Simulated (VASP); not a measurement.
# Hf2Cu (I4/mmm) in VASP: a series of runs

The runs below take Hf2Cu through single point, with PBEsol.

Program: VASP 6.6.1. These are calculated values, not measurements. Logs are shortened: lines on timing, memory, paths and dates and some standing lists are left out, and cuts for length are marked.

### Step 1. The cell of the first run

The structure is tetragonal, space group I4/mmm (No. 139). Conventional cell: a = 3.170 Å, b = 3.170 Å, c = 11.245 Å, α = 90.00°, β = 90.00°, γ = 90.00°. Within 3.9 Å of Hf (site symmetry 4mm) lie 5 Cu at 2.87 to 3.82 Å and 9 Hf at 3.02 to 3.60 Å. Within 3.9 Å of Cu (site symmetry 4/mmm) lie 10 Hf at 2.87 to 3.82 Å and 4 Cu at 3.17 Å.

### Step 2. Single point, PBEsol (zz strain of +1 %)

Contents of INCAR:

```
SYSTEM = Hf2Cu
PREC = Accurate ; ENCUT = 520
EDIFF = 1E-6 ; ISMEAR = -1
SIGMA = 0.03 ; LREAL = .FALSE.
LASPH = .TRUE. ; NELM = 80
ALGO = Normal ; ISIF = 2
LWAVE = .FALSE. ; LCHARG = .TRUE.
GGA = PS ; LELF = .TRUE.
LVHAR = .TRUE. ; NBANDS = 22
```

Contents of KPOINTS:

```
Automatic mesh
0
G
  16 16 16
  0 0 0
```

Contents of POSCAR:

```
Hf2Cu
1.0
   -1.5847500000      1.5847500000      5.6223165000
    1.5847500000     -1.5847500000      5.6223165000
    1.5847500000      1.5847500000     -5.6223165000
Hf Cu
2 1
Direct
    0.3400000000      0.3400000000      0.0000000000
    0.6600000000      0.6600000000      0.0000000000
    0.0000000000      0.0000000000      0.0000000000
```

Potentials or basis: VASP PAW PBE potentials, release 64 (Hf_pv, Cu).

Run with:

```bash
$ cat potpaw_PBE.64/Hf_pv/POTCAR potpaw_PBE.64/Cu/POTCAR > POTCAR
$ mpirun -np 1 vasp_std > vasp.out
```

OUTCAR:

```text
SYSTEM = Hf2Cu
   PREC = Accurate
   ENCUT = 520
   EDIFF = 1E-6
   ISMEAR = -1
   LREAL = .FALSE.
   LASPH = .TRUE.
   NELM = 80
   ISIF = 2
   GGA = PS

 ion  position               nearest neighbor table
   1  0.340  0.340  0.000-   3 2.87   3 2.87   3 2.87   3 2.87   2 3.02   2 3.02   2 3.02   2 3.02
                             2 3.60
   2  0.660  0.660  0.000-   3 2.87   3 2.87   3 2.87   3 2.87   1 3.02   1 3.02   1 3.02   1 3.02
                             1 3.60
   3  0.000  0.000  0.000-   2 2.87   2 2.87   2 2.87   1 2.87   2 2.87   1 2.87   1 2.87   1 2.87

  LATTYP: Found a body centered tetragonal cell.
 ALAT       =     3.1695000000
 C/A-ratio  =     3.5477624231

  Lattice vectors:

 A1 = (  -1.5847500000,   1.5847500000,   5.6223165000)
 A2 = (   1.5847500000,  -1.5847500000,   5.6223165000)
 A3 = (   1.5847500000,   1.5847500000,  -5.6223165000)

Analysis of symmetry for initial positions (statically):
=====================================================================
 Subroutine PRICEL returns:
 Original cell was already a primitive cell.

 Routine SETGRP: Setting up the symmetry group for a
 body centered tetragonal supercell.

 Subroutine GETGRP returns: Found 16 space group operations
 (whereof 16 operations were pure point group operations)
 out of a pool of 16 trial point group operations.

The static configuration has the point symmetry D_4h.

Analysis of symmetry for dynamics (positions and initial velocities):
=====================================================================
 Subroutine PRICEL returns:
 Original cell was already a primitive cell.

 Routine SETGRP: Setting up the symmetry group for a
 body centered tetragonal supercell.

 Subroutine GETGRP returns: Found 16 space group operations
 (whereof 16 operations were pure point group operations)
 out of a pool of 16 trial point group operations.

The dynamic configuration has the point symmetry D_4h.

 Subroutine INISYM returns: Found 16 space group operations
 (whereof 16 operations are pure point group operations),
 and found     1 'primitive' translations

----------------------------------------------------------------------------------------

                                     Primitive cell

  volume of cell :      56.4803
[... 85 lines left out ...]
   ISPIN  =      1    spin polarized calculation?
   LNONCOLLINEAR =      F non collinear calculations
   LSORBIT =      F    spin-orbit coupling
   LASPH  =      T    aspherical Exc in radial PAW
   ENCUT  =  520.0 eV  38.22 Ry    6.18 a.u.  11.25 11.25 11.25*2*pi/ulx,y,z
   NELM   =     80;   NELMIN=  2; NELMDL= -5     # of ELM steps
   EDIFF  = 0.1E-05   stopping-criterion for ELM
   LREAL  =      F    real-space projection
   EDIFFG = 0.1E-04   stopping-criterion for IOM
   NSW    =      0    number of steps for IOM
   IBRION =     -1    ionic relax: 0-MD 1-quasi-New 2-CG
   NFREE  =      0    steps in history (QN), initial steepest desc. (CG)
   ISIF   =      2    stress and relaxation
   ISYM   =      2    0-nonsym 1-usesym 2-fastsym
   POTIM  = 0.5000    time-step for ionic-motion
   TEBEG  =    0.0;   TEEND  =   0.0 temperature during run
   PSTRESS=    0.0 pullay stress
   NELECT =      31.0000    total number of electrons
   NUPDOWN=      -1.0000    fix difference up-down
   EMIN   =  10.00;   EMAX   =-10.00  energy-range for DOS
   EFERMI =   0.00;   METHOD = LEGACY
   ISMEAR =    -1;   SIGMA  =   0.03  broadening in eV -4-tet -1-fermi 0-gaus
   EFERMI_NEDOS =   21; number of points for ismear=-14 and -15
   IALGO  =     38    algorithm
   IMIX   =      4    mixing-type and parameters
     AMIX     =   0.40;   BMIX     =  1.00
     AMIX_MAG =   1.60;   BMIX_MAG =  1.00
  volume/ion in A,a.u.               =      18.83       127.05
  Fermi-wavevector in a.u.,A,eV,Ry     =   1.340386  2.532962 24.444688  1.796634
  Thomas-Fermi vector in A             =   2.468703
   LORBIT       =      0    0 simple, 1 ext, 2 COOP (PROOUT), +10 PAW based schemes
   GGA     = PS    functional components
   LHFCALC =     F    Hartree Fock is set to
   AEXX    =    0.0000 exact exchange contribution
   IVDW    =     0    specifies the selected vdW correction
   LEPSILON=     F    determine dielectric tensor
   LRPA    =     F    only Hartree local field effects (RPA)
 non-spin polarized calculation
  energy-cutoff  :      520.00
  volume of cell :       56.48
 maximum number of plane-waves:      1550
 NGX is ok and might be reduce to    48
   NGX = 23   NGY = 23   NGZ = 23

 number of electron      31.0000004 magnetization

 Free energy of the ion-electron system (eV)
  ---------------------------------------------------
  ext. energy  EPLUGINS =         0.00000000
  ---------------------------------------------------
  free energy    TOTEN  =       -25.73466025 eV

  energy without entropy =      -25.73039432  energy(sigma->0) =      -25.73252729

 E-fermi :   5.3188     XC(G=0): -11.7165

 val. band max:        5.3080901599   @ k =  -0.4375   0.1875   0.1250
 cond. band min:       5.3210745053   @ k =  -0.4375   0.4375   0.2500
 fundamental gap:      0.0129843455
 Fermi energy:         5.3188378762

 k-point     1 :       0.0000    0.0000    0.0000
  band No.  band energies     occupation
      1     -25.4920      2.00000
      2     -25.1017      2.00000
      3     -25.1017      2.00000
      4     -24.9217      2.00000
      5     -24.8514      2.00000
      6     -24.8514      2.00000
[... 589 lines left out ...]
     21       8.8269      0.00000
     22       8.9031      0.00000

 [... further k-points ...]

------------------------ aborting loop because EDIFF is reached ----------------------------------------

  FORCE on cell =-STRESS in cart. coord.  units (eV):
  Direction    XX          YY          ZZ          XY          YZ          ZX
  --------------------------------------------------------------------------------------
  -------------------------------------------------------------------------------------
  Total       -1.5331801     -1.5331801     -1.5788037      0.0000000     -0.0000000      0.0000000
  in kB      -43.4917563    -43.4917563    -44.7859628      0.0000000     -0.0000000      0.0000000
  external PRESSURE =     -43.9231585 kB  Pullay stress =       0.0000000 kB

 VOLUME and BASIS-vectors are now :
 -----------------------------------------------------------------------------
  energy-cutoff  :      520.00
  volume of cell :       56.48
      direct lattice vectors                 reciprocal lattice vectors
    -1.584750000  1.584750000  5.622316500     0.000000000  0.315507178  0.088931315
     1.584750000 -1.584750000  5.622316500     0.315507178  0.000000000  0.088931315
     1.584750000  1.584750000 -5.622316500     0.315507178  0.315507178  0.000000000

 POSITION                                       TOTAL-FORCE (eV/Angst)
 -----------------------------------------------------------------------------------
      0.00000      0.00000      3.82318        -0.000000     -0.000000      0.596923
      0.00000      0.00000      7.42146         0.000000      0.000000     -0.596923
      0.00000      0.00000      0.00000         0.000000      0.000000     -0.000000
 -----------------------------------------------------------------------------------
    total drift:                                0.000000      0.000000     -0.000000

  FREE ENERGIE OF THE ION-ELECTRON SYSTEM (eV)
  ---------------------------------------------------
  free  energy   TOTEN  =       -25.7346602545 eV

  energy  without entropy=      -25.7303943175  energy(sigma->0) =      -25.73252729
```

stdout:

```text
POSCAR found type information on POSCAR HfCu
 POSCAR found :  2 types and       3 ions
 scaLAPACK will be used
 -----------------------------------------------------------------------------
|                                                                             |
|                                                                             |
|     You enforced a specific xc type in the INCAR file but a different       |
|     I HOPE YOU KNOW WHAT YOU ARE DOING!                                     |
|                                                                             |
 -----------------------------------------------------------------------------

 LDA part: xc-table for (Slater+PW92), standard interpolation
 POSCAR, INCAR and KPOINTS ok, starting setup
 FFT: planning ... GRIDC
 FFT: planning ... GRID_SOFT
 FFT: planning ... GRID
 WAVECAR not read
 entering main loop
```

It took 18 min on 1 thread of AMD EPYC 9R45 (Zen 5), shared host; peak memory 0.6 GiB.

What came out:

* Free energy: -25.7347 eV
* Pressure: -4.4 GPa
* Largest force: 0.597 eV/Å
* Band gap on the k mesh: zero (an odd number of electrons rules out a gap without spin polarisation)

Forces in eV/Å, atoms in the order of the input:
```
Hf   0.000  0.000  0.597
Hf   0.000  0.000 -0.597
Cu   0.000  0.000  0.000
```

Levels at points of the mesh, in eV from the Fermi level:
| k point | band 11 | band 12 | band 13 | band 14 | band 15 | band 16 | band 17 | band 18 | band 19 | band 20 |
| --- | --- | --- | --- | --- | --- | --- | --- | --- | --- | --- |
| (0.00, 0.00, 0.00) | -3.14 | -3.14 | -2.99 | -1.86 | -1.13 | 0.69 | 2.25 | 2.25 | 3.01 | 3.09 |
| (0.50, 0.00, 0.00) | -3.24 | -3.19 | -2.28 | -1.72 | -0.70 | 0.29 | 0.89 | 0.98 | 1.36 | 1.73 |
| (0.50, 0.50, 0.00) | -2.72 | -2.70 | -2.19 | -2.01 | -0.94 | -0.82 | 1.35 | 1.84 | 3.70 | 4.91 |
| (0.50, 0.50, 0.50) | -3.14 | -3.14 | -2.98 | -1.53 | -1.05 | 0.53 | 1.49 | 1.49 | 3.52 | 4.11 |

Caveat: the cell differs from its parent crystal (zz strain of +1 %); the cell stands under tension; the PAW data sets were made with another functional, which shifts forces and pressure a little; spin-orbit coupling is left out, which moves the levels of the heavy elements.

### Step 3. Single point, PBEsol (zz strain of +2 %)

Contents of INCAR:

```
PREC = Accurate ; ENCUT = 520
EDIFF = 1E-6 ; ISMEAR = -1
SIGMA = 0.03 ; LREAL = False
LASPH = True ; NELM = 80
ALGO = Normal ; ISIF = 2
LWAVE = False ; LCHARG = False
GGA = PS ; NBANDS = 22
```

Contents of KPOINTS:

```
regular mesh
0
Gamma
  16 16 16
```

Contents of POSCAR:

```
Hf2Cu
1.0
   -1.5847500000      1.5847500000      5.6779830000
    1.5847500000     -1.5847500000      5.6779830000
    1.5847500000      1.5847500000     -5.6779830000
Hf Cu
2 1
Direct
    0.3400000000      0.3400000000      0.0000000000
    0.6600000000      0.6600000000      0.0000000000
    0.0000000000      0.0000000000      0.0000000000
```

Potentials or basis: VASP PAW PBE potentials, release 64 (Hf_pv, Cu).

Run with:

```bash
$ cat potpaw_PBE.64/Hf_pv/POTCAR potpaw_PBE.64/Cu/POTCAR > POTCAR
$ mpirun -np 1 vasp_std > vasp.out
```

Run time: 18 min. Hardware: 1 thread of AMD EPYC 9R45 (Zen 5), shared host; peak memory 0.59 GiB.

Results (log left out):

- Free energy: -25.7160 eV
- Pressure: -5.3 GPa
- Largest force: 0.536 eV/Å
- Band gap on the k mesh: zero (an odd number of electrons rules out a gap without spin polarisation)

Forces on the atoms (eV/Å):
```
Hf   0.000  0.000  0.536
Hf   0.000  0.000 -0.536
Cu   0.000  0.000  0.000
```

Stress tensor (GPa, compression positive):
```
-5.05  0.00  0.00
 0.00 -5.05  0.00
 0.00  0.00 -5.88
```

Levels at points of the mesh, in eV from the Fermi level:
```
           k point  band 13  band 14  band 15  band 16  band 17  band 18
(0.00, 0.00, 0.00)    -2.94    -1.82    -1.20     0.65     2.26     2.26
(0.50, 0.00, 0.00)    -2.25    -1.72    -0.69     0.27     0.83     0.93
(0.50, 0.50, 0.00)    -2.15    -1.98    -0.89    -0.81     1.37     1.85
(0.50, 0.50, 0.50)    -2.94    -1.51    -1.06     0.48     1.53     1.53
```

Caveat: the cell differs from its parent crystal (zz strain of +2 %); the cell stands under tension; the PAW data sets were made with another functional, which shifts forces and pressure a little; spin-orbit coupling is left out, which moves the levels of the heavy elements.
